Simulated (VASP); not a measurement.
# TaAl3 (I4/mmm) in VASP: further runs

One crystal, TaAl3, is run at these levels: PBE; tasks: relaxation of cell and atoms.

Everything below comes from runs of VASP 6.6.1. Logs are shortened: lines on timing, memory, paths and dates and some standing lists are left out, and cuts for length are marked.

**1. The structure**

The structure is tetragonal, space group I4/mmm (No. 139). The conventional cell has a = 3.858 Å, b = 3.858 Å, c = 8.570 Å, α = 90.00°, β = 90.00°, γ = 90.00°. Ta (site symmetry 4/mmm) is surrounded by 12 Al at 2.73 to 2.88 Å. Around Al (site symmetry 4/mmm) lie 4 Ta at 2.73 Å and 8 Al at 2.88 Å. Al (site symmetry -4m2) is surrounded by 8 Al at 2.73 to 2.88 Å and 4 Ta at 2.88 Å.

**2. Relaxation of cell and atoms, PBE**

The input, INCAR:

```
SYSTEM = TaAl3
  ALGO = Normal
  EDIFF = 1E-7
  EDIFFG = -0.005
  ENCUT = 520
  GGA = PE
  IBRION = 2
  ISIF = 3
  ISMEAR = 0
  LASPH = .TRUE.
  LCHARG = .FALSE.
  LREAL = .FALSE.
  LWAVE = .FALSE.
  NELM = 120
  NSW = 60
  POTIM = 0.3
  PREC = Accurate
  SIGMA = 0.1
```

The input, KPOINTS:

```
k-points
0
G
  13 13 13
  0 0 0
```

The input, POSCAR:

```
TaAl3                                   
1.0
   -1.9290332819      1.9290332819      4.2850889564
    1.9290332819     -1.9290332819      4.2850889564
    1.9290332819      1.9290332819     -4.2850889564
  Ta              Al            
     1     3
Direct
     0.5000000000000000    0.5000000000000000    0.0000000000000000
     0.0000000000000000    0.0000000000000000    0.0000000000000000
     0.7500000000000000    0.2500000000000000    0.5000000000000000
     0.2500000000000000    0.7500000000000000    0.5000000000000000
```

Potentials or basis: VASP PAW PBE potentials, release 64 (Ta_pv, Al).

Run with:

```console
cat potpaw_PBE.64/Ta_pv/POTCAR potpaw_PBE.64/Al/POTCAR > POTCAR
mpirun -np 1 vasp_std > vasp.out
```

OUTCAR:

```text
SYSTEM = TaAl3
   EDIFF = 1E-7
   EDIFFG = -0.005
   ENCUT = 520
   GGA = PE
   IBRION = 2
   ISIF = 3
   ISMEAR = 0
   LASPH = .TRUE.
   LREAL = .FALSE.
   NELM = 120
   NSW = 60
   POTIM = 0.3
   PREC = Accurate

 ion  position               nearest neighbor table
   1  0.500  0.500  0.000-   2 2.73   2 2.73   2 2.73   2 2.73   4 2.88   3 2.88   4 2.88   3 2.88
                             4 2.88   4 2.88   3 2.88   3 2.88
   2  0.000  0.000  0.000-   1 2.73   1 2.73   1 2.73   1 2.73   4 2.88   3 2.88   4 2.88   3 2.88
                             3 2.88   3 2.88   4 2.88   4 2.88
   3  0.750  0.250  0.500-   4 2.73   4 2.73   4 2.73   4 2.73   2 2.88   1 2.88   2 2.88   1 2.88
                             1 2.88   1 2.88   2 2.88   2 2.88
   4  0.250  0.750  0.500-   3 2.73   3 2.73   3 2.73   3 2.73   2 2.88   1 2.88   2 2.88   1 2.88
                             2 2.88   2 2.88   1 2.88   1 2.88

  LATTYP: Found a body centered tetragonal cell.
 ALAT       =     3.8580665638
 C/A-ratio  =     2.2213660058

  Lattice vectors:

 A1 = (  -1.9290332819,   1.9290332819,   4.2850889564)
 A2 = (   1.9290332819,  -1.9290332819,   4.2850889564)
 A3 = (   1.9290332819,   1.9290332819,  -4.2850889564)

Analysis of symmetry for initial positions (statically):
=====================================================================
 Subroutine PRICEL returns:
 Original cell was already a primitive cell.

 Routine SETGRP: Setting up the symmetry group for a
 body centered tetragonal supercell.

 Subroutine GETGRP returns: Found 16 space group operations
 (whereof 16 operations were pure point group operations)
 out of a pool of 16 trial point group operations.

The static configuration has the point symmetry D_4h.

Analysis of symmetry for dynamics (positions and initial velocities):
=====================================================================
 Subroutine PRICEL returns:
 Original cell was already a primitive cell.

 Routine SETGRP: Setting up the symmetry group for a
 body centered tetragonal supercell.

 Subroutine GETGRP returns: Found 16 space group operations
 (whereof 16 operations were pure point group operations)
 out of a pool of 16 trial point group operations.

The dynamic configuration has the point symmetry D_4h.

 Subroutine INISYM returns: Found 16 space group operations
 (whereof 16 operations are pure point group operations),
 and found     1 'primitive' translations

----------------------------------------------------------------------------------------

                                     Primitive cell

  volume of cell :      63.7822
[... 169 lines left out ...]
     -0.00000      1.92903      2.14254         0.000000     -0.000000     -0.000000
      1.92903     -0.00000      2.14254         0.000000     -0.000000      0.000000
 -----------------------------------------------------------------------------------
    total drift:                               -0.000000     -0.000000      0.000000

  FREE ENERGIE OF THE ION-ELECTRON SYSTEM (eV)
  ---------------------------------------------------
  free  energy   TOTEN  =       -24.3167978425 eV

  energy  without entropy=      -24.3131027413  energy(sigma->0) =      -24.31495029

--------------------------------------- Ionic step        2  -------------------------------------------

 number of electron      19.9999999 magnetization

 Free energy of the ion-electron system (eV)
  ---------------------------------------------------
  ext. energy  EPLUGINS =         0.00000000
  ---------------------------------------------------
  free energy    TOTEN  =       -24.31680311 eV

  energy without entropy =      -24.31310848  energy(sigma->0) =      -24.31495580

 E-fermi :   7.9685     XC(G=0): -11.0754

 val. band max:        7.9684606467   @ k =  -0.4615  -0.4615   0.4615
 cond. band min:       7.9902800964   @ k =  -0.3846   0.3846   0.3846
 fundamental gap:      0.0218194497
 Fermi energy:         7.9684672860

 k-point     1 :       0.0000    0.0000    0.0000
  band No.  band energies     occupation
      1     -26.3693      2.00000
      2     -26.3693      2.00000
      3     -26.1779      2.00000
      4      -2.9041      2.00000
      5       3.9759      2.00000
      6       4.9791      2.00000
      7       5.1502      2.00000
      8       5.7442      2.00000
      9       5.7442      2.00000
     10       8.1181      0.03428
     11       9.2203      0.00000
     12       9.2203      0.00000
     13       9.6119      0.00000
     14       9.9252      0.00000
[... 377 lines left out ...]
      1     -26.4129      2.00000
      2     -26.3756      2.00000
      3     -26.1751      2.00000
      4       0.2851      2.00000
      5       0.5875      2.00000
      6       3.0510      2.00000
      7       4.6456      2.00000
      8       5.4928      2.00000
      9       6.3074      2.00000
     10       7.2416      2.00000
     11       8.8195      0.00000
     12       9.5370      0.00000
     13      10.5540      0.00000
     14      11.2827      0.00000

 [... further k-points ...]

------------------------ aborting loop because EDIFF is reached ----------------------------------------

  FORCE on cell =-STRESS in cart. coord.  units (eV):
  Direction    XX          YY          ZZ          XY          YZ          ZX
  --------------------------------------------------------------------------------------
  -------------------------------------------------------------------------------------
  Total        0.0044864      0.0044864     -0.0107216      0.0000000     -0.0000000      0.0000000
  in kB        0.1126927      0.1126927     -0.2693123      0.0000000     -0.0000000      0.0000000
  external PRESSURE =      -0.0146423 kB  Pullay stress =       0.0000000 kB

 VOLUME and BASIS-vectors are now :
 -----------------------------------------------------------------------------
  energy-cutoff  :      520.00
  volume of cell :       63.78
      direct lattice vectors                 reciprocal lattice vectors
    -1.929241169  1.929241169  4.284299906     0.000000000  0.259169257  0.116705182
     1.929241169 -1.929241169  4.284299906     0.259169257  0.000000000  0.116705182
     1.929241169  1.929241169 -4.284299906     0.259169257  0.259169257  0.000000000

 POSITION                                       TOTAL-FORCE (eV/Angst)
 -----------------------------------------------------------------------------------
      0.00000      0.00000      4.28430         0.000000     -0.000000      0.000000
      1.92924     -1.92924      4.28430         0.000000     -0.000000      0.000000
      0.00000      1.92924      2.14215         0.000000      0.000000     -0.000000
      1.92924      0.00000      2.14215        -0.000000     -0.000000      0.000000
 -----------------------------------------------------------------------------------
    total drift:                               -0.000000     -0.000000      0.000000

  FREE ENERGIE OF THE ION-ELECTRON SYSTEM (eV)
  ---------------------------------------------------
  free  energy   TOTEN  =       -24.3168031086 eV

  energy  without entropy=      -24.3131084839  energy(sigma->0) =      -24.31495580

 reached required accuracy - stopping structural energy minimisation
```

OSZICAR:

```text
N       E                     dE             d eps       ncg     rms          rms(c)
DAV:   1     0.779580979837E+02    0.77958E+02   -0.96762E+03  5552   0.124E+03
DAV:   2    -0.220888176260E+02   -0.10005E+03   -0.98379E+02  6520   0.260E+02
DAV:   3    -0.250254467703E+02   -0.29366E+01   -0.28410E+01  7396   0.373E+01
[... 12 lines left out ...]
       N       E                     dE             d eps       ncg     rms          rms(c)
DAV:   1    -0.243168080821E+02   -0.10223E-04   -0.24074E-04  6340   0.124E-01    0.109E-02
DAV:   2    -0.243168042247E+02    0.38574E-05   -0.66264E-06  7048   0.175E-02    0.553E-03
DAV:   3    -0.243168031326E+02    0.10921E-05   -0.29292E-06  7246   0.104E-02    0.185E-03
DAV:   4    -0.243168031086E+02    0.24008E-07   -0.21191E-07  5058   0.296E-03
   2 F= -.24316803E+02 E0= -.24314956E+02  d E =-.526608E-05
```

CONTCAR:

```text
TaAl3
   1.00000000000000
    -1.9292411688453863    1.9292411688453863    4.2842999064602569
     1.9292411688453863   -1.9292411688453863    4.2842999064602569
     1.9292411688453863    1.9292411688453863   -4.2842999064602569
  Ta              Al
     1     3
Direct
     0.5000000000000000    0.5000000000000000    0.0000000000000000
     0.0000000000000000    1.0000000000000000    0.0000000000000000
     0.7500000000000000    0.2500000000000000    0.5000000000000000
     0.2500000000000000    0.7500000000000000    0.5000000000000000

  0.00000000E+00  0.00000000E+00  0.00000000E+00
  0.00000000E+00  0.00000000E+00  0.00000000E+00
  0.00000000E+00  0.00000000E+00  0.00000000E+00
  0.00000000E+00  0.00000000E+00  0.00000000E+00
```

Run time: 2.7 min. Hardware: 1 thread of Intel Xeon Platinum 8488C (Sapphire Rapids), shared host; peak memory 0.37 GiB.

What came out:

- Free energy: -24.3168 eV
- Energy gained by relaxing: 0.0 meV/atom
- Ionic steps: 2
- Pressure after relaxing: 0.0 GPa
- Band gap on the k mesh: none (metal or under the smearing width)

Final structure:
```cif
data_structure
_symmetry_space_group_name_H-M 'P 1'
_symmetry_Int_Tables_number 1
_cell_length_a 5.0793
_cell_length_b 5.0793
_cell_length_c 5.0793
_cell_angle_alpha 135.354
_cell_angle_beta 135.354
_cell_angle_gamma 64.980
_cell_volume 63.78
loop_
_atom_site_label
_atom_site_type_symbol
_atom_site_fract_x
_atom_site_fract_y
_atom_site_fract_z
_atom_site_occupancy
Ta1 Ta 0.50000 0.50000 0.00000 1
Al1 Al 0.00000 0.00000 0.00000 1
Al2 Al 0.75000 0.25000 0.50000 1
Al3 Al 0.25000 0.75000 0.50000 1
```

Levels at points of the mesh, in eV from the Fermi level:
| k point | band 6 | band 7 | band 8 | band 9 | band 10 | band 11 | band 12 | band 13 | band 14 |
| --- | --- | --- | --- | --- | --- | --- | --- | --- | --- |
| (0.00, 0.00, 0.00) | -2.99 | -2.82 | -2.22 | -2.22 | 0.15 | 1.25 | 1.25 | 1.64 | 1.96 |

(Part 1 of 2 ends here.)
